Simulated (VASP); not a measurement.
# YBRh3 (Pm-3m) in VASP: notebook, part 2 of 2

VASP 6.6.1. Earlier steps stand in the parts before.

**5. Single point, PBEsol**

This run uses another cell than the first one, of 14.29 Å³/atom.

Input file INCAR:

```
PREC     = Accurate       # precision mode
ENCUT    = 520            # plane-wave cutoff, eV
EDIFF    = 1E-6           # SCF threshold, eV
ISMEAR   = 0              # smearing method
SIGMA    = 0.1            # smearing width, eV
LREAL    = F              # projectors in reciprocal space
LASPH    = T              # aspherical terms in the spheres
NELM     = 100            # most SCF steps
ALGO     = Normal         # electronic algorithm
ISIF     = 2              # what is computed and relaxed
LWAVE    = F              # write WAVECAR
LCHARG   = F              # write CHGCAR
GGA      = PS             # functional
NBANDS   = 38             # bands
```

Input file KPOINTS:

```
regular mesh
0
Gamma
  8 8 8
```

Input file POSCAR:

```
YBRh3
1.0
    4.1496642297      0.0000000000      0.0000000000
    0.0000000000      4.1496642297      0.0000000000
    0.0000000000      0.0000000000      4.1496642297
Y B Rh
1 1 3
Direct
    0.0000000000      0.0000000000      0.0000000000
    0.5000000000      0.5000000000      0.5000000000
    0.0000000000      0.5000000000      0.5000000000
    0.5000000000      0.0000000000      0.5000000000
    0.5000000000      0.5000000000      0.0000000000
```

Potentials or basis: VASP PAW PBE potentials, release 64 (Y_sv, B, Rh_pv).

Started as:

```bash
$ cat potpaw_PBE.64/Y_sv/POTCAR potpaw_PBE.64/B/POTCAR potpaw_PBE.64/Rh_pv/POTCAR > POTCAR
$ mpirun -np 1 vasp_std > vasp.out
```

OUTCAR:

```text
PREC = Accurate
   ENCUT = 520
   EDIFF = 1E-6
   ISMEAR = 0
   LREAL = F
   LASPH = T
   NELM = 100
   ISIF = 2
   GGA = PS

 ion  position               nearest neighbor table
   1  0.000  0.000  0.000-   3 2.93   4 2.93   5 2.93   3 2.93   4 2.93   3 2.93   5 2.93   3 2.93
                             4 2.93   5 2.93   4 2.93   5 2.93
   2  0.500  0.500  0.500-   3 2.07   4 2.07   5 2.07   5 2.07   4 2.07   3 2.07
   3  0.000  0.500  0.500-   2 2.07   2 2.07   4 2.93   5 2.93   1 2.93   5 2.93   1 2.93   4 2.93
[... 1194 lines left out ...]
  -------------------------------------------------------------------------------------
  Total       -0.0116263     -0.0116263     -0.0116263      0.0000000      0.0000000     -0.0000000
  in kB       -0.2606831     -0.2606831     -0.2606831      0.0000000      0.0000000     -0.0000000
  external PRESSURE =      -0.2606831 kB  Pullay stress =       0.0000000 kB

 VOLUME and BASIS-vectors are now :
 -----------------------------------------------------------------------------
  energy-cutoff  :      520.00
  volume of cell :       71.46
      direct lattice vectors                 reciprocal lattice vectors
     4.149664230  0.000000000  0.000000000     0.240983353  0.000000000  0.000000000
     0.000000000  4.149664230  0.000000000     0.000000000  0.240983353  0.000000000
     0.000000000  0.000000000  4.149664230     0.000000000  0.000000000  0.240983353

 POSITION                                       TOTAL-FORCE (eV/Angst)
 -----------------------------------------------------------------------------------
      0.00000      0.00000      0.00000         0.000000      0.000000      0.000000
      2.07483      2.07483      2.07483         0.000000      0.000000      0.000000
      0.00000      2.07483      2.07483         0.000000      0.000000      0.000000
      2.07483      0.00000      2.07483         0.000000      0.000000      0.000000
      2.07483      2.07483      0.00000         0.000000      0.000000      0.000000
 -----------------------------------------------------------------------------------
    total drift:                                0.000000     -0.000000     -0.000000

  FREE ENERGIE OF THE ION-ELECTRON SYSTEM (eV)
  ---------------------------------------------------
  free  energy   TOTEN  =       -42.1863453185 eV

  energy  without entropy=      -42.1667131580  energy(sigma->0) =      -42.17652924
```

Wall time 50 s (1 thread of Intel Xeon 6975P-C (Granite Rapids), shared host); peak memory 0.23 GiB.

What came out:

```
Free energy            : -42.1863 eV
Pressure               : 0.0 GPa
Band gap on the k mesh : zero (an odd number of electrons rules out a gap without spin polarisation)
```

Caveat: the PAW data sets were made with another functional, which shifts forces and pressure a little.

**6. Single point, PBEsol**

This run uses another cell than the first one, of 14.44 Å³/atom.

Input file INCAR:

```
PREC = Accurate ; ENCUT = 520
EDIFF = 1E-6 ; ISMEAR = 0
SIGMA = 0.1 ; LREAL = F
LASPH = T ; NELM = 100
ALGO = Normal ; ISIF = 2
LWAVE = F ; LCHARG = F
GGA = PS ; NBANDS = 38
```

Input file KPOINTS:

```
Automatic mesh
0
Gamma
  8 8 8
```

Edit POSCAR of step 5 so:

```diff
@@ -2,5 +2,5 @@
 1.0
-    4.1496642297      0.0000000000      0.0000000000
-    0.0000000000      4.1496642297      0.0000000000
-    0.0000000000      0.0000000000      4.1496642297
+    4.1641000000      0.0000000000      0.0000000000
+    0.0000000000      4.1641000000      0.0000000000
+    0.0000000000      0.0000000000      4.1641000000
 Y B Rh
```

Potentials or basis: VASP PAW PBE potentials, release 64 (Y_sv, B, Rh_pv).

Started as:

```bash
$ cat potpaw_PBE.64/Y_sv/POTCAR potpaw_PBE.64/B/POTCAR potpaw_PBE.64/Rh_pv/POTCAR > POTCAR
$ mpirun -np 1 vasp_std > vasp.out
```

It took 44 s on 1 thread of Intel Xeon 6975P-C (Granite Rapids), shared host; peak memory 0.24 GiB.

Results (log left out):

* Free energy: -42.1817 eV
* Pressure: -2.1 GPa
* Band gap on the k mesh: zero (an odd number of electrons rules out a gap without spin polarisation)

Levels at points of the mesh, in eV from the Fermi level:
```tsv
k point	band 26	band 27	band 28	band 29	band 30	band 31	band 32	band 33
(0.00, 0.00, 0.00)	-0.69	-0.69	-0.69	0.29	0.29	0.29	0.29	3.80
(0.50, 0.00, 0.00)	-1.37	-1.16	-1.16	-0.74	0.29	1.88	1.88	3.28
(0.50, 0.50, 0.00)	-2.24	-1.40	-1.16	-0.86	-0.56	1.58	1.58	3.19
(0.50, 0.50, 0.50)	-1.25	0.13	0.13	0.13	1.54	1.54	1.54	2.25
```

Caveat: the PAW data sets were made with another functional, which shifts forces and pressure a little.

**7. Overview**

```csv
cell,gap on the mesh (eV),pressure (GPa)
"a = 4.065 Å, 5 atoms",none,14.3
"a = 4.108 Å, 5 atoms",none,6.6
"a = 4.150 Å, 5 atoms",none,0.0
"a = 4.164 Å, 5 atoms",none,-2.1
```

Alike in all rows: task single point; level PBEsol; potentials or basis VASP PAW PBE potentials, release 64 (Y_sv, B, Rh_pv); no spin polarisation; k mesh 8 × 8 × 8; cutoff (eV) 520; smearing gaussian 0.1 eV.

Caveats: the PAW data sets were made with another functional, which shifts forces and pressure a little; the cell stands under pressure (at least some runs).

Absolute energies hang on the potentials; compare differences alone.
